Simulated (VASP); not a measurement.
# CdPd (P4/mmm) in VASP: notebook, part 2 of 2

VASP 6.6.1.

## 7. Single point, PBEsol

Contents of INCAR:

```
SYSTEM = CdPd
PREC = Accurate ; ENCUT = 500
EDIFF = 1E-6 ; ISMEAR = 1
SIGMA = 0.1 ; LREAL = .False.
LASPH = .True. ; NELM = 120
ALGO = Normal ; ISIF = 2
LWAVE = .False. ; LCHARG = .False.
GGA = PS ; NBANDS = 18
GGA_COMPAT = .False.
```

Contents of KPOINTS:

```
regular mesh
0
Gamma
  9 9 8
  0 0 0
```

Contents of POSCAR:

```
CdPd
1.0
    3.0276000000      0.0000000000      0.0000000000
    0.0000000000      3.0276000000      0.0000000000
    0.0000000000      0.0000000000      3.6310000000
Cd Pd
1 1
Direct
    0.0000000000      0.0000000000      0.0000000000
    0.5000000000      0.5000000000      0.5000000000
```

Potentials or basis: VASP PAW PBE potentials, release 64 (Cd, Pd).

The run is started by

```bash
> cat potpaw_PBE.64/Cd/POTCAR potpaw_PBE.64/Pd/POTCAR > POTCAR
> mpirun -np 1 vasp_std > vasp.out
```

OUTCAR:

```text
SYSTEM = CdPd
   PREC = Accurate
   ENCUT = 500
   EDIFF = 1E-6
   ISMEAR = 1
   LREAL = .False.
   LASPH = .True.
   NELM = 120
   ISIF = 2
   GGA = PS

 ion  position               nearest neighbor table
   1  0.000  0.000  0.000-   2 2.81   2 2.81   2 2.81   2 2.81   2 2.81   2 2.81   2 2.81   2 2.81

   2  0.500  0.500  0.500-   1 2.81   1 2.81   1 2.81   1 2.81   1 2.81   1 2.81   1 2.81   1 2.81

  LATTYP: Found a simple tetragonal cell.
 ALAT       =     3.0276000000
 C/A-ratio  =     1.1992997754

  Lattice vectors:

 A1 = (   3.0276000000,   0.0000000000,   0.0000000000)
 A2 = (   0.0000000000,   3.0276000000,   0.0000000000)
 A3 = (   0.0000000000,   0.0000000000,   3.6310000000)

Analysis of symmetry for initial positions (statically):
=====================================================================
 Subroutine PRICEL returns:
 Original cell was already a primitive cell.

 Routine SETGRP: Setting up the symmetry group for a
 simple tetragonal supercell.

 Subroutine GETGRP returns: Found 16 space group operations
 (whereof 16 operations were pure point group operations)
 out of a pool of 16 trial point group operations.

The static configuration has the point symmetry D_4h.

Analysis of symmetry for dynamics (positions and initial velocities):
=====================================================================
[... 156 lines left out ...]

  energy without entropy =       -7.98337803  energy(sigma->0) =       -7.98296129

 E-fermi :   6.3137     XC(G=0): -12.6372

 val. band max:        6.2984370507   @ k =   0.0000   0.0000   0.2500
 cond. band min:       6.3235636516   @ k =   0.4444   0.4444   0.1250
 fundamental gap:      0.0251266009
 Fermi energy:         6.3136977162

 k-point     1 :       0.0000    0.0000    0.0000
  band No.  band energies     occupation
      1      -3.1390      2.00000
      2      -2.9807      2.00000
      3      -2.4300      2.00000
      4      -2.0809      2.00000
      5      -2.0809      2.00000
      6      -1.8340      2.00000
[... 481 lines left out ...]
      5      -2.0445      2.00000
      6       1.3690      2.00000
[... 10 lines left out ...]
     17      19.6626      0.00000
     18      20.9564      0.00000

 [... further k-points ...]
[... 5 lines left out ...]
  --------------------------------------------------------------------------------------
  -------------------------------------------------------------------------------------
  Total       -0.1992254     -0.1992254      0.0926338      0.0000000      0.0000000      0.0000000
  in kB       -9.5902980     -9.5902980      4.4592007      0.0000000      0.0000000      0.0000000
  external PRESSURE =      -4.9071318 kB  Pullay stress =       0.0000000 kB

 VOLUME and BASIS-vectors are now :
 -----------------------------------------------------------------------------
  energy-cutoff  :      500.00
  volume of cell :       33.28
      direct lattice vectors                 reciprocal lattice vectors
     3.027600000  0.000000000  0.000000000     0.330294623  0.000000000  0.000000000
     0.000000000  3.027600000  0.000000000     0.000000000  0.330294623  0.000000000
     0.000000000  0.000000000  3.631000000     0.000000000  0.000000000  0.275406224

 POSITION                                       TOTAL-FORCE (eV/Angst)
 -----------------------------------------------------------------------------------
      0.00000      0.00000      0.00000         0.000000      0.000000      0.000000
      1.51380      1.51380      1.81550         0.000000      0.000000      0.000000
 -----------------------------------------------------------------------------------
    total drift:                                0.000000      0.000000     -0.000000

  FREE ENERGIE OF THE ION-ELECTRON SYSTEM (eV)
  ---------------------------------------------------
  free  energy   TOTEN  =        -7.9827529264 eV

  energy  without entropy=       -7.9833780256  energy(sigma->0) =       -7.98296129
```

OSZICAR:

```text
N       E                     dE             d eps       ncg     rms          rms(c)
DAV:   1     0.143319306255E+03    0.14332E+03   -0.11882E+04  2748   0.120E+03
DAV:   2    -0.525773023661E+01   -0.14858E+03   -0.14185E+03  2814   0.300E+02
DAV:   3    -0.830459463816E+01   -0.30469E+01   -0.30382E+01  3076   0.496E+01
DAV:   4    -0.831738009148E+01   -0.12785E-01   -0.12784E-01  3008   0.285E+00
DAV:   5    -0.831753497985E+01   -0.15489E-03   -0.15489E-03  2968   0.357E-01    0.771E+00
DAV:   6    -0.802403532630E+01    0.29350E+00   -0.52188E-01  3174   0.104E+01    0.524E+00
DAV:   7    -0.798760691998E+01    0.36428E-01   -0.63286E-02  2918   0.278E+00    0.251E+00
DAV:   8    -0.798329741451E+01    0.43095E-02   -0.20087E-02  2960   0.167E+00    0.357E-01
DAV:   9    -0.798274616356E+01    0.55125E-03   -0.21451E-03  2844   0.422E-01    0.867E-02
DAV:  10    -0.798274911434E+01   -0.29508E-05   -0.77436E-05  2852   0.772E-02    0.236E-02
DAV:  11    -0.798275314477E+01   -0.40304E-05   -0.83816E-06  3062   0.307E-02    0.642E-03
DAV:  12    -0.798275292641E+01    0.21836E-06   -0.49779E-07  1624   0.553E-03
   1 F= -.79827529E+01 E0= -.79829613E+01  d E =0.625099E-03
```

Run time: 54 s. Hardware: 1 thread of Intel Xeon 8259CL, shared host; peak memory 0.17 GiB.

What came out:

| Item | Value |
| --- | --- |
| Free energy | -7.9828 eV |
| Pressure | -0.5 GPa |
| Band gap on the k mesh | zero (band 11 reaches 9.71 eV, above the bottom of band 12 at 4.63 eV) |

Levels at points of the mesh, in eV from the Fermi level:
```
           k point  band 9  band 10  band 11  band 12  band 13  band 14
(0.00, 0.00, 0.00)   -1.81    -1.81    -1.53     3.00     8.08     8.08
(0.00, 0.00, 0.50)   -2.49    -2.49    -1.79    -1.63    12.85    12.85
```

Caveat: the PAW data sets were made with another functional, which shifts forces and pressure a little.

## 8. Overview

| k mesh | gap on the mesh (eV) | pressure (GPa) |
| --- | --- | --- |
| 3 × 3 × 2 | none | -1.9 |
| 3 × 3 × 3 | none | 0.1 |
| 5 × 5 × 4 | none | -0.6 |
| 6 × 6 × 5 | none | -0.5 |
| 7 × 7 × 6 | none | -0.5 |
| 9 × 9 × 8 | none | -0.5 |

Alike in all rows: task single point; level PBEsol; potentials or basis VASP PAW PBE potentials, release 64 (Cd, Pd); no spin polarisation; cell as given; cutoff (eV) 500; smearing methfessel-paxton 0.1 eV.

Caveats: some runs use coarse meshes; the PAW data sets were made with another functional, which shifts forces and pressure a little.

Total energies depend on the potentials used, so only differences within one code and one set of settings carry meaning.
